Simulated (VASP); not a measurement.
**A VASP study of ZnCu3H6Cl2O6 (Herbertsmithite) (r2SCAN): structure first, properties next**

Aim: relax ZnCu3H6Cl2O6 (Herbertsmithite) with r2SCAN, compute its properties on that cell and hold them against experiment. The steps: relaxing cell and atoms (r2SCAN), density, ELF and potential (r2SCAN), bands along the symmetry lines (r2SCAN), total and projected DOS (r2SCAN), field gradients at the nuclei (r2SCAN), volume scan with r2SCAN and fit for r2SCAN. The start is a cell from a database of measured crystal structures.

Method: r2SCAN, no spin polarisation; plane waves and PAW (Zn, Cu, H, Cl, O), in VASP 6.6.1.

**What experiment says.**

“Chemo-Structural Disorder in the kagom'e spin S = 1/2 systems ZnCu3(OH)6Cl2 and YCu3(OH)6Br2[Brx(OH)1-x]” (2024, arxiv:2411.18331) reports for ZnCu3(OH)6Cl2, herbertsmithite, rhombohedral, by single crystal XRD (hydrothermal untwinned crystal with Zn/Cu site mixing, 300 K): lattice constant a (a, hexagonal setting) 6.8446 ± 0.0004 Å [Zn/Cu site mixing, composition Zn0.95Cu2.99; XRD temperature not stated in passage]; lattice constant c (c, hexagonal setting) 14.0935 ± 0.0013 Å [Zn/Cu site mixing, composition Zn0.95Cu2.99; XRD temperature not stated in passage].

### Step 1. The starting structure

Before any relaxation, the start is as follows. The structure is trigonal, space group R-3m (No. 166). Conventional cell: a = 6.834 Å, b = 6.834 Å, c = 14.075 Å, α = 90.00°, β = 90.00°, γ = 120.00°. Nearest to Zn lie 6 O at 2.12 Å. Nearest to Cu lie 4 O at 1.98 Å and 4 H at 2.48 Å and 2 Cl at 2.78 Å. Nearest to H lie 1 O at 0.88 Å. Nearest to Cl lie 3 H at 2.23 Å and 3 Cu at 2.78 Å. Nearest to O lie 1 H at 0.88 Å and 2 Cu at 1.98 Å and 1 Zn at 2.12 Å. Farther neighbours and most contacts between anions are not listed.

### Step 2. Relaxing cell and atoms (r2SCAN)

The start need not lie at this functional's minimum. ISIF = 3 frees volume, shape and positions, and EDIFFG sets the threshold on forces and stress at which the search stops. r2SCAN adds the kinetic-energy density, costs more than a GGA and is run with LASPH.

INCAR reads:

```
SYSTEM = ZnCu3H6Cl2O6
PREC = Accurate
ENCUT = 520
EDIFF = 1E-06
NELM = 100
ISMEAR = 0
SIGMA = 0.05
LREAL = .FALSE.
ALGO = Normal
METAGGA = R2SCAN
LASPH = .TRUE.
NBANDS = 68
LORBIT = 11
LWAVE = .FALSE.
LCHARG = .FALSE.
KPAR = 8
IBRION = 2
NSW = 60
ISIF = 3
EDIFFG = -0.01
```

POSCAR reads:

```
ZnCu3H6Cl2O6
1.0
    3.4170000000      1.9728058698      4.6916666667
   -3.4170000000      1.9728058698      4.6916666667
    0.0000000000     -3.9456117396      4.6916666667
Zn Cu H Cl O
1 3 6 2 6
Direct
    0.5000000000      0.5000000000      0.5000000000
    0.5000000000      0.5000000000      0.0000000000
    0.0000000000      0.5000000000      0.5000000000
    0.5000000000      0.0000000000      0.5000000000
    0.2237000000      0.8112000000      0.2237000000
    0.2237000000      0.2237000000      0.8112000000
    0.8112000000      0.2237000000      0.2237000000
    0.7763000000      0.1888000000      0.7763000000
    0.1888000000      0.7763000000      0.7763000000
    0.7763000000      0.7763000000      0.1888000000
    0.1943000000      0.1943000000      0.1943000000
    0.8057000000      0.8057000000      0.8057000000
    0.2668000000      0.6500000000      0.2668000000
    0.2668000000      0.2668000000      0.6500000000
    0.6500000000      0.2668000000      0.2668000000
    0.7332000000      0.3500000000      0.7332000000
    0.3500000000      0.7332000000      0.7332000000
    0.7332000000      0.7332000000      0.3500000000
```

KPOINTS reads:

```
Automatic mesh
0
Gamma
5 5 5
0 0 0
```

The projector-augmented-wave data sets are Zn, Cu, H, Cl and O (PBE family, release 64).

Launch:

```
$ mpirun -np 8 vasp_std
```

Log:

```text
[banner, memory and clock lines left out]
running    8 mpi-ranks, on    1 nodes
 distrk:  each k-point on    1 cores,    8 groups
 distr:  one band on    1 cores,    1 groups

 POSCAR found type information on POSCAR ZnCuH ClO
 POSCAR found :  5 types and      18 ions
|                                                                             |
|           W    W    AA    RRRRR   N    N  II  N    N   GGGG   !!!           |
|           W    W   A  A   R    R  NN   N  II  NN   N  G    G  !!!           |
|           W    W  A    A  R    R  N N  N  II  N N  N  G       !!!           |
|           W WW W  AAAAAA  RRRRR   N  N N  II  N  N N  G  GGG   !            |
|           WW  WW  A    A  R   R   N   NN  II  N   NN  G    G                |
|           W    W  A    A  R    R  N    N  II  N    N   GGGG   !!!           |
|                                                                             |
|     For optimal performance we recommend to set                             |
|       NCORE = 2 up to number-of-cores-per-socket                            |
|     NCORE specifies how many cores store one orbital (NPAR=cpu/NCORE).      |
|     This setting can greatly improve the performance of VASP for DFT.       |
|     The default, NCORE=1 might be grossly inefficient on modern             |
|     multi-core architectures or massively parallel machines. Do your        |
|     Unfortunately you need to use the default for GW and RPA                |
|     calculations (for HF NCORE is supported but not extensively tested      |
|     yet).                                                                   |
|                                                                             |

|                                                                             |
|               ----> ADVICE to this user running VASP <----                  |
|                                                                             |
|     You have a (more or less) 'large supercell' and for larger cells it     |
|     might be more efficient to use real-space projection operators.         |
|     Therefore, try LREAL= Auto in the INCAR file.                           |
|     Mind: For very accurate calculation, you might also keep the            |
|     reciprocal projection scheme (i.e. LREAL=.FALSE.).                      |
|                                                                             |

|                                                                             |
|               ----> ADVICE to this user running VASP <----                  |
|                                                                             |
|     You enforced a specific xc type in the INCAR file but a different       |
|     [... a line on the potential file left out ...]
|     I HOPE YOU KNOW WHAT YOU ARE DOING!                                     |
|                                                                             |

 LDA part: xc-table for (None), standard interpolation
 POSCAR, INCAR and KPOINTS ok, starting setup
 FFT: planning ... GRIDC
 FFT: planning ... GRID_SOFT
 FFT: planning ... GRID
 WAVECAR not read
 entering main loop
       N       E                     dE             d eps       ncg     rms          rms(c)
DAV:   1     0.124689785859E+04    0.12469E+04   -0.45078E+04  2592   0.186E+03
DAV:   2     0.108889106273E+03   -0.11380E+04   -0.10411E+04  2736   0.502E+02
DAV:   3    -0.141924892116E+03   -0.25081E+03   -0.24067E+03  2968   0.241E+02
DAV:   4    -0.164762563736E+03   -0.22838E+02   -0.22532E+02  3896   0.766E+01
DAV:   5    -0.165315496879E+03   -0.55293E+00   -0.55096E+00  3968   0.132E+01    0.261E+01
DAV:   6    -0.129122792553E+03    0.36193E+02   -0.96465E+01  3848   0.117E+02    0.163E+01
DAV:   7    -0.125431664533E+03    0.36911E+01   -0.21967E+01  3452   0.127E+02    0.857E+00
DAV:   8    -0.125865565620E+03   -0.43390E+00   -0.49881E+00  3320   0.182E+01    0.366E+00
DAV:   9    -0.125864613001E+03    0.95262E-03   -0.41174E-01  3840   0.102E+01    0.176E+00
DAV:  10    -0.125885155002E+03   -0.20542E-01   -0.15864E-01  3000   0.335E+00    0.466E-01
DAV:  11    -0.125886129096E+03   -0.97409E-03   -0.23704E-02  3992   0.183E+00    0.254E-01
DAV:  12    -0.125886363447E+03   -0.23435E-03   -0.40824E-03  3808   0.115E+00    0.723E-02
DAV:  13    -0.125886526342E+03   -0.16289E-03   -0.11983E-03  4040   0.385E-01    0.520E-02
DAV:  14    -0.125886593616E+03   -0.67274E-04   -0.15023E-04  3872   0.142E-01    0.372E-02
DAV:  15    -0.125886572165E+03    0.21452E-04   -0.10518E-04  3848   0.110E-01    0.906E-03
DAV:  16    -0.125886570077E+03    0.20871E-05   -0.80378E-06  3592   0.326E-02    0.427E-03
DAV:  17    -0.125886569347E+03    0.73079E-06   -0.29137E-06  2336   0.161E-02
   1 F= -.12588657E+03 E0= -.12588109E+03  d E =-.125887E+03
 curvature:   0.00 expect dE= 0.000E+00 dE for cont linesearch  0.000E+00
 trial: gam= 0.00000 g(F)=  0.256E+02 g(S)=  0.109E+01 ort = 0.000E+00 (trialstep = 0.100E+01)
 search vector abs. value=  0.267E+02
 bond charge predicted
       N       E                     dE             d eps       ncg     rms          rms(c)
DAV:   1    -0.716396671141E+02    0.54247E+02   -0.34722E+03  3468   0.374E+02    0.306E+01
DAV:   2    -0.116996757495E+03   -0.45357E+02   -0.47066E+02  4064   0.226E+02    0.209E+01
DAV:   3    -0.113106913942E+03    0.38898E+01   -0.41720E+01  4160   0.635E+01    0.115E+01
DAV:   4    -0.112380423813E+03    0.72649E+00   -0.68278E+00  3784   0.170E+01    0.552E+00
DAV:   5    -0.112293750429E+03    0.86673E-01   -0.56244E-01  3628   0.124E+01    0.409E+00
DAV:   6    -0.112340907892E+03   -0.47157E-01   -0.25692E-01  3860   0.719E+00    0.147E+00
DAV:   7    -0.112312779498E+03    0.28128E-01   -0.72352E-02  4620   0.375E+00    0.586E-01
DAV:   8    -0.112313860073E+03   -0.10806E-02   -0.26708E-02  2800   0.754E-01    0.323E-01
DAV:   9    -0.112314784291E+03   -0.92422E-03   -0.16040E-03  3408   0.323E-01    0.124E-01
DAV:  10    -0.112314776044E+03    0.82468E-05   -0.42327E-04  4068   0.174E-01    0.288E-02
DAV:  11    -0.112314775092E+03    0.95162E-06   -0.35466E-05  3620   0.785E-02    0.133E-02
DAV:  12    -0.112314772648E+03    0.24447E-05   -0.15594E-05  3800   0.340E-02    0.705E-03
DAV:  13    -0.112314774862E+03   -0.22144E-05   -0.17811E-06  1828   0.261E-02    0.273E-03
DAV:  14    -0.112314774013E+03    0.84961E-06   -0.53129E-07  1508   0.171E-02
   2 F= -.11231477E+03 E0= -.11231208E+03  d E =0.135718E+02
[... from here on, the cycles between the ionic steps are left out ...]
   3 F= -.12106238E+03 E0= -.12105888E+03  d E =0.482419E+01
   4 F= -.12584711E+03 E0= -.12584255E+03  d E =0.394622E-01
   5 F= -.12753089E+03 E0= -.12752579E+03  d E =-.164432E+01
   6 F= -.12759706E+03 E0= -.12759185E+03  d E =-.171049E+01
   7 F= -.12760145E+03 E0= -.12759626E+03  d E =-.171488E+01
   8 F= -.12760126E+03 E0= -.12759607E+03  d E =-.171469E+01
   9 F= -.12764468E+03 E0= -.12763955E+03  d E =-.434250E-01
  10 F= -.12767208E+03 E0= -.12766699E+03  d E =-.708182E-01
  11 F= -.12769828E+03 E0= -.12769327E+03  d E =-.262049E-01
  12 F= -.12769884E+03 E0= -.12769384E+03  d E =-.267697E-01
  13 F= -.12771305E+03 E0= -.12770807E+03  d E =-.142067E-01
  14 F= -.12771547E+03 E0= -.12771050E+03  d E =-.166238E-01
  15 F= -.12771548E+03 E0= -.12771052E+03  d E =-.166375E-01
  16 F= -.12771685E+03 E0= -.12771188E+03  d E =-.136464E-02
  17 F= -.12772006E+03 E0= -.12771510E+03  d E =-.457820E-02
  18 F= -.12772263E+03 E0= -.12771767E+03  d E =-.715253E-02
  19 F= -.12772384E+03 E0= -.12771888E+03  d E =-.120483E-02
  20 F= -.12772441E+03 E0= -.12771946E+03  d E =-.177980E-02
  21 F= -.12772434E+03 E0= -.12771939E+03  d E =-.170392E-02
  22 F= -.12772457E+03 E0= -.12771962E+03  d E =-.193847E-02
  23 F= -.12772582E+03 E0= -.12772087E+03  d E =-.124608E-02
  24 F= -.12772894E+03 E0= -.12772400E+03  d E =-.436195E-02
  25 F= -.12773233E+03 E0= -.12772742E+03  d E =-.775279E-02
  26 F= -.12773263E+03 E0= -.12772773E+03  d E =-.805485E-02
  27 F= -.12773496E+03 E0= -.12773006E+03  d E =-.233278E-02
  28 F= -.12773728E+03 E0= -.12773237E+03  d E =-.465388E-02
  29 F= -.12773825E+03 E0= -.12773334E+03  d E =-.968402E-03
  30 F= -.12773851E+03 E0= -.12773360E+03  d E =-.122554E-02
  31 F= -.12773851E+03 E0= -.12773360E+03  d E =-.122449E-02
  32 F= -.12773896E+03 E0= -.12773405E+03  d E =-.451710E-03
  33 F= -.12774002E+03 E0= -.12773510E+03  d E =-.150935E-02
  34 F= -.12774051E+03 E0= -.12773559E+03  d E =-.200839E-02
  35 F= -.12774124E+03 E0= -.12773633E+03  d E =-.729745E-03
  36 F= -.12774124E+03 E0= -.12773633E+03  d E =-.728661E-03
  37 F= -.12774136E+03 E0= -.12773645E+03  d E =-.114681E-03
  38 F= -.12774136E+03 E0= -.12773645E+03  d E =-.120277E-03
  39 F= -.12774144E+03 E0= -.12773653E+03  d E =-.718567E-04
  40 F= -.12774159E+03 E0= -.12773667E+03  d E =-.221436E-03
  41 F= -.12774159E+03 E0= -.12773668E+03  d E =-.229226E-03
  42 F= -.12774164E+03 E0= -.12773673E+03  d E =-.278040E-03
  43 F= -.12774164E+03 E0= -.12773673E+03  d E =-.278843E-03
  44 F= -.12774164E+03 E0= -.12773673E+03  d E =-.277764E-03
 curvature:  -3.05 expect dE=-0.165E-03 dE for cont linesearch -0.162E-05
 ZBRENT: accuracy reached
 trial: gam=-0.07070 g(F)=  0.395E-04 g(S)=  0.148E-04 ort = 0.352E-04 (trialstep = 0.286E+00)
 search vector abs. value=  0.609E-04
 bond charge predicted
       N       E                     dE             d eps       ncg     rms          rms(c)
DAV:   1    -0.127741652738E+03   -0.11283E-04   -0.10685E-03  2600   0.163E-01    0.155E-02
DAV:   2    -0.127741646083E+03    0.66558E-05   -0.61280E-05  3792   0.610E-02    0.746E-03
DAV:   3    -0.127741645949E+03    0.13366E-06   -0.19216E-06  2192   0.262E-02
  45 F= -.12774165E+03 E0= -.12773673E+03  d E =-.437984E-05
 trial-energy change:   -0.000004  1 .order   -0.000012   -0.000015   -0.000010
 step:   0.8411(harm=  0.8411)  dis= 0.00035  next Energy=  -127.741663 (dE=-0.218E-04)
 reached required accuracy - stopping structural energy minimisation
```

Elapsed: 54 min, on 8 MPI ranks of AMD EPYC 9R45, shared host; peak memory 4.3 GiB; 6.7 h of CPU time.

Lines that name or quote the potential files are left out of all logs, and their timing lines are given in words.

(Continued in part 2 of 7.)

[Lines on the potential files, build, host, timing and source positions are cut from VASP's logs without a mark.]

[Logs are printed without paths, hosts, clocks, repeated set-up lines and the standing remarks that a program may print on its own settings, such as how far it seeks lower states.]

[Hosts, paths, dates, database ids (printed as entryN), source tags and the programs' standing remarks are cut or masked in the printed files.]

[A measured line is paired with the nearest computed mode of its activity, which favours agreement.]

[In band tables of VASP the shares of atoms and orbitals are scaled to a sum of 1 inside the atoms' spheres.]
